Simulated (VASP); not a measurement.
# LaCo2B2 (I4/mmm) in VASP: single point with PBEsol

Aim: the single point of LaCo2B2 with PBEsol.

All numbers are computed with VASP 6.6.1; they aren't measurements. Logs are shortened: lines on timing, memory, paths and dates and some standing lists are left out, and cuts for length are marked.

### Step 1. The cell of the first run

It takes space group I4/mmm (No. 139, tetragonal). The conventional cell has a = 3.619 Å, b = 3.619 Å, c = 10.223 Å, α = 90.00°, β = 90.00°, γ = 90.00°. Within 3.9 Å of La (site symmetry 4/mmm) lie 10 B at 2.86 to 3.83 Å and 8 Co at 3.13 Å and 4 La at 3.62 Å. Within 2.9 Å of Co (site symmetry -4m2) lie 4 B at 2.22 Å and 4 Co at 2.56 Å. Within 2.9 Å of B (site symmetry 4mm) lie 4 Co at 2.22 Å and 1 B at 2.56 Å and 4 La at 2.86 Å.

### Step 2. Single point, PBEsol, collinear spin, antiferromagnetic start

Contents of INCAR:

```
ALGO = Normal
EDIFF = 1E-6
ENCUT = 600
GGA = PS
GGA_COMPAT = F
ISIF = 2
ISMEAR = 0
ISPIN = 2
LASPH = T
LCHARG = T
LELF = T
LMAXMIX = 6
LORBIT = 11
LREAL = F
LVHAR = T
LWAVE = F
MAGMOM = 0 0 1.5 1.5 -1.5 -1.5 0 0 0 0
NBANDS = 50
NELM = 200
PREC = Accurate
SIGMA = 0.1
```

Contents of KPOINTS:

```
k-points
0
Gamma
  6 6 2
```

Contents of POSCAR:

```
LaCo2B2
1.0
    3.6186000000      0.0000000000      0.0000000000
    0.0000000000      3.6186000000      0.0000000000
    0.0000000000      0.0000000000     10.2230000000
La Co B
2 4 4
Direct
    0.0000000000      0.0000000000      0.0000000000
    0.5000000000      0.5000000000      0.5000000000
    0.0000000000      0.5000000000      0.2500000000
    0.5000000000      0.0000000000      0.2500000000
    0.5000000000      1.0000000000      0.7500000000
    1.0000000000      0.5000000000      0.7500000000
    0.0000000000      0.0000000000      0.3750000000
    0.0000000000      0.0000000000      0.6250000000
    0.5000000000      0.5000000000      0.8750000000
    0.5000000000      0.5000000000      1.1250000000
```

Potentials or basis: VASP PAW PBE potentials, release 64 (La, Co, B).

Run with:

```sh
$ cat potpaw_PBE.64/La/POTCAR potpaw_PBE.64/Co/POTCAR potpaw_PBE.64/B/POTCAR > POTCAR
$ mpirun -np 1 vasp_std > vasp.out
```

OUTCAR:

```text
EDIFF = 1E-6
   ENCUT = 600
   GGA = PS
   ISIF = 2
   ISMEAR = 0
   ISPIN = 2
   LASPH = T
   LORBIT = 11
   LREAL = F
   NELM = 200
   PREC = Accurate

 ion  position               nearest neighbor table
   1  0.000  0.000  0.000-   9 2.86  10 2.86   9 2.86  10 2.86   9 2.86  10 2.86   9 2.86  10 2.86
                             5 3.13   6 3.13   4 3.13   5 3.13   3 3.13   4 3.13   3 3.13   6 3.13
   2  0.500  0.500  0.500-   7 2.86   8 2.86   7 2.86   8 2.86   7 2.86   8 2.86   7 2.86   8 2.86
                             5 3.13   6 3.13   3 3.13   6 3.13   3 3.13   4 3.13   4 3.13   5 3.13
   3  0.000  0.500  0.250-   7 2.22  10 2.22   7 2.22  10 2.22   4 2.56   4 2.56   4 2.56   4 2.56
                             2 3.13   1 3.13   2 3.13   1 3.13
   4  0.500  0.000  0.250-   7 2.22  10 2.22  10 2.22   7 2.22   3 2.56   3 2.56   3 2.56   3 2.56
                             1 3.13   2 3.13   2 3.13   1 3.13
   5  0.500  0.000  0.750-   8 2.22   9 2.22   9 2.22   8 2.22   6 2.56   6 2.56   6 2.56   6 2.56
                             1 3.13   2 3.13   2 3.13   1 3.13
   6  0.000  0.500  0.750-   8 2.22   9 2.22   8 2.22   9 2.22   5 2.56   5 2.56   5 2.56   5 2.56
                             2 3.13   1 3.13   2 3.13   1 3.13
   7  0.000  0.000  0.375-   3 2.22   4 2.22   3 2.22   4 2.22   2 2.86   2 2.86   2 2.86   2 2.86

   8  0.000  0.000  0.625-   5 2.22   6 2.22   6 2.22   5 2.22   2 2.86   2 2.86   2 2.86   2 2.86

   9  0.500  0.500  0.875-   5 2.22   6 2.22   5 2.22   6 2.22   1 2.86   1 2.86   1 2.86   1 2.86

  10  0.500  0.500  0.125-   3 2.22   4 2.22   4 2.22   3 2.22   1 2.86   1 2.86   1 2.86   1 2.86

  LATTYP: Found a simple tetragonal cell.
 ALAT       =     3.6186000000
 C/A-ratio  =     2.8251257392

  Lattice vectors:

 A1 = (   3.6186000000,   0.0000000000,   0.0000000000)
 A2 = (   0.0000000000,   3.6186000000,   0.0000000000)
 A3 = (   0.0000000000,   0.0000000000,  10.2230000000)

Analysis of symmetry for initial positions (statically):
=====================================================================
 Subroutine PRICEL returns following result:

  LATTYP: Found a body centered tetragonal cell.
 ALAT       =     3.6186000000
 C/A-ratio  =     2.8251257392
[... 12 lines left out ...]
 Subroutine GETGRP returns: Found 16 space group operations
 (whereof 16 operations were pure point group operations)
 out of a pool of 16 trial point group operations.

The static configuration has the point symmetry D_4h.

Analysis of symmetry for dynamics (positions and initial velocities):
=====================================================================
 Subroutine PRICEL returns following result:

  LATTYP: Found a body centered tetragonal cell.
 ALAT       =     3.6186000000
 C/A-ratio  =     2.8251257392
[... 12 lines left out ...]
 Subroutine GETGRP returns: Found 16 space group operations
 (whereof 16 operations were pure point group operations)
 out of a pool of 16 trial point group operations.

The dynamic configuration has the point symmetry D_4h.

Analysis of structural, dynamic, and magnetic symmetry:
=====================================================================
 Subroutine PRICEL returns following result:

  LATTYP: Found a body centered tetragonal cell.
 ALAT       =     3.6186000000
 C/A-ratio  =     2.8251257392
[... 12 lines left out ...]
 Subroutine GETGRP returns: Found 16 space group operations
 (whereof 16 operations were pure point group operations)
 out of a pool of 16 trial point group operations.

The overall configuration has the point symmetry D_4h.

 Subroutine INISYM returns: Found 16 space group operations
 (whereof 16 operations are pure point group operations),
 and found     2 'primitive' translations

----------------------------------------------------------------------------------------

                                     Primitive cell

  volume of cell :      66.9313

  direct lattice vectors                    reciprocal lattice vectors
    -1.809300000  1.809300000  5.111500000    -0.000000000  0.276349970  0.097818644
     1.809300000 -1.809300000  5.111500000     0.276349970  0.000000000  0.097818644
     1.809300000  1.809300000 -5.111500000     0.276349970  0.276349970  0.000000000

  length of vectors
     5.716167005  5.716167005  5.716167005     0.293151484  0.293151484  0.390817875

  position of ions in fractional coordinates (direct lattice)
[... 81 lines left out ...]
   LREAL  =      F    real-space projection
   EDIFFG = 0.1E-04   stopping-criterion for IOM
   NSW    =      0    number of steps for IOM
   IBRION =     -1    ionic relax: 0-MD 1-quasi-New 2-CG
   NFREE  =      0    steps in history (QN), initial steepest desc. (CG)
   ISIF   =      2    stress and relaxation
   ISYM   =      2    0-nonsym 1-usesym 2-fastsym
   POTIM  = 0.5000    time-step for ionic-motion
   TEBEG  =    0.0;   TEEND  =   0.0 temperature during run
   PSTRESS=    0.0 pullay stress
   NELECT =      70.0000    total number of electrons
   NUPDOWN=      -1.0000    fix difference up-down
   EMIN   =  10.00;   EMAX   =-10.00  energy-range for DOS
   EFERMI =   0.00;   METHOD = LEGACY
   ISMEAR =     0;   SIGMA  =   0.10  broadening in eV -4-tet -1-fermi 0-gaus
   EFERMI_NEDOS =   21; number of points for ismear=-14 and -15
   IALGO  =     38    algorithm
   IMIX   =      4    mixing-type and parameters
     AMIX     =   0.40;   BMIX     =  1.00
     AMIX_MAG =   1.60;   BMIX_MAG =  1.00
  volume/ion in A,a.u.               =      13.39        90.33
  Fermi-wavevector in a.u.,A,eV,Ry     =   1.318928  2.492412 23.668292  1.739570
  Thomas-Fermi vector in A             =   2.448862
   LORBIT       =     11    0 simple, 1 ext, 2 COOP (PROOUT), +10 PAW based schemes
   GGA     = PS    functional components
   LHFCALC =     F    Hartree Fock is set to
   AEXX    =    0.0000 exact exchange contribution
   IVDW    =     0    specifies the selected vdW correction
   LEPSILON=     F    determine dielectric tensor
   LRPA    =     F    only Hartree local field effects (RPA)
 spin polarized calculation
 Gauss-broadening in eV      SIGMA  =   0.10
  energy-cutoff  :      600.00
  volume of cell :      133.86
 maximum number of plane-waves:      4492
 NGX is ok and might be reduce to    30
   NGX = 15   NGY = 15   NGZ = 41

 number of electron      70.0000035 magnetization      -0.0000000

 number of electron      70.0000035 magnetization       0.0000000

 Free energy of the ion-electron system (eV)
  ---------------------------------------------------
  ext. energy  EPLUGINS =         0.00000000
  ---------------------------------------------------
  free energy    TOTEN  =       -71.73300285 eV

  energy without entropy =      -71.68739683  energy(sigma->0) =      -71.71019984

 E-fermi :   8.5063     XC(G=0): -11.9072

 val. band max:        8.4822645530   @ k =   0.1667   0.0000   0.5000
 cond. band min:       8.5132278757   @ k =   0.1667   0.0000   0.0000
 fundamental gap:      0.0309633227
 Fermi energy:         8.5063390494

 spin component 1

 k-point     1 :       0.0000    0.0000    0.0000
  band No.  band energies     occupation
      1     -23.0389      1.00000
      2     -23.0358      1.00000
      3      -7.1552      1.00000
      4      -6.9937      1.00000
      5      -6.4589      1.00000
      6      -6.4589      1.00000
[... 989 lines left out ...]
     46      11.7595      0.00000
     47      11.7595      0.00000
 Fermi energy:         8.5063390494

 spin component 2

 k-point     1 :       0.0000    0.0000    0.0000
  band No.  band energies     occupation
      1     -23.0389      1.00000
      2     -23.0358      1.00000
      3      -7.1552      1.00000
      4      -6.9937      1.00000
      5      -6.4589      1.00000
      6      -6.4589      1.00000
[... 989 lines left out ...]
     46      11.7595      0.00000
     47      11.7595      0.00000
 [bands above 47 left out]

------------------------ aborting loop because EDIFF is reached ----------------------------------------

  FORCE on cell =-STRESS in cart. coord.  units (eV):
  Direction    XX          YY          ZZ          XY          YZ          ZX
  --------------------------------------------------------------------------------------
  -------------------------------------------------------------------------------------
  Total      -10.6735752    -10.6735752    -18.2917741      0.0000000      0.0000000      0.0000000
  in kB     -127.7500200   -127.7500200   -218.9308149      0.0000000      0.0000000      0.0000000
  external PRESSURE =    -158.1436183 kB  Pullay stress =       0.0000000 kB

 VOLUME and BASIS-vectors are now :
 -----------------------------------------------------------------------------
  energy-cutoff  :      600.00
  volume of cell :      133.86
      direct lattice vectors                 reciprocal lattice vectors
     3.618600000  0.000000000  0.000000000     0.276349970  0.000000000  0.000000000
     0.000000000  3.618600000  0.000000000     0.000000000  0.276349970  0.000000000
     0.000000000  0.000000000 10.223000000     0.000000000  0.000000000  0.097818644

 POSITION                                       TOTAL-FORCE (eV/Angst)
 -----------------------------------------------------------------------------------
      0.00000      0.00000      0.00000        -0.000000     -0.000000     -0.000000
      1.80930      1.80930      5.11150        -0.000000     -0.000000     -0.000000
      0.00000      1.80930      2.55575         0.000000      0.000000     -0.000000
      1.80930      0.00000      2.55575        -0.000000      0.000000     -0.000000
      1.80930      0.00000      7.66725         0.000000     -0.000000     -0.000000
      0.00000      1.80930      7.66725        -0.000000      0.000000     -0.000000
      0.00000      0.00000      3.83363         0.000000      0.000000     -2.725733
      0.00000      0.00000      6.38938        -0.000000     -0.000000      2.725733
      1.80930      1.80930      8.94513         0.000000     -0.000000     -2.725733
      1.80930      1.80930      1.27788         0.000000     -0.000000      2.725733
 -----------------------------------------------------------------------------------
    total drift:                                0.000000      0.000000      0.000000

  FREE ENERGIE OF THE ION-ELECTRON SYSTEM (eV)
  ---------------------------------------------------
  free  energy   TOTEN  =       -71.7330028485 eV

  energy  without entropy=      -71.6873968322  energy(sigma->0) =      -71.71019984

 total charge

# of ion       s       p       d       f       tot
--------------------------------------------------
    1        2.062   5.633   0.811   0.173   8.679
    2        2.062   5.633   0.811   0.173   8.679
    3        0.449   0.504   7.308   0.000   8.260
    4        0.449   0.504   7.308   0.000   8.260
    5        0.449   0.504   7.308   0.000   8.260
    6        0.449   0.504   7.308   0.000   8.260
    7        0.702   0.935   0.000   0.000   1.637
    8        0.702   0.935   0.000   0.000   1.637
    9        0.702   0.935   0.000   0.000   1.637
   10        0.702   0.935   0.000   0.000   1.637
--------------------------------------------------
tot          8.725  17.021  30.854   0.346  56.946

 magnetization (x)

# of ion       s       p       d       f       tot
--------------------------------------------------
    1        0.000   0.000   0.000   0.000   0.000
    2        0.000   0.000   0.000   0.000   0.000
    3        0.000   0.001   0.073   0.000   0.074
    4        0.000   0.001   0.073   0.000   0.074
    5       -0.000  -0.001  -0.073   0.000  -0.074
    6       -0.000  -0.001  -0.073   0.000  -0.074
    7       -0.000  -0.006   0.000   0.000  -0.006
    8        0.000   0.006   0.000   0.000   0.006
    9        0.000   0.006   0.000   0.000   0.006
   10       -0.000  -0.006   0.000   0.000  -0.006
--------------------------------------------------
tot          0.000   0.000   0.000   0.000   0.000
```

Wall time 59 min (1 thread of Intel Xeon 8259CL, shared host); peak memory 0.5 GiB.

Results:

| Item | Value |
| --- | --- |
| Free energy | -71.7330 eV |
| Pressure | -15.8 GPa |
| Largest force | 2.726 eV/Å |
| Band gap on the k mesh | zero (filled and empty bands overlap) |
| Net moment | 0.00 μB per cell |
| Site moments | La +0.00; Co +0.07, -0.07 (each value once); B -0.01, +0.01 (each value once) μB |
| Valence electrons inside the program's atomic spheres | La 8.68; Co 8.26; B 1.64 |

Forces on the atoms (eV/Å):
```
La   0.000  0.000  0.000
La   0.000  0.000  0.000
Co   0.000  0.000  0.000
Co   0.000  0.000  0.000
Co   0.000  0.000  0.000
Co   0.000  0.000  0.000
B    0.000  0.000 -2.726
B    0.000  0.000  2.726
B    0.000  0.000 -2.726
B    0.000  0.000  2.726
```

Caveat: the cell stands under tension; the PAW data sets were made with another functional, which shifts forces and pressure a little; spin-orbit coupling is left out, which moves the levels of the heavy elements.
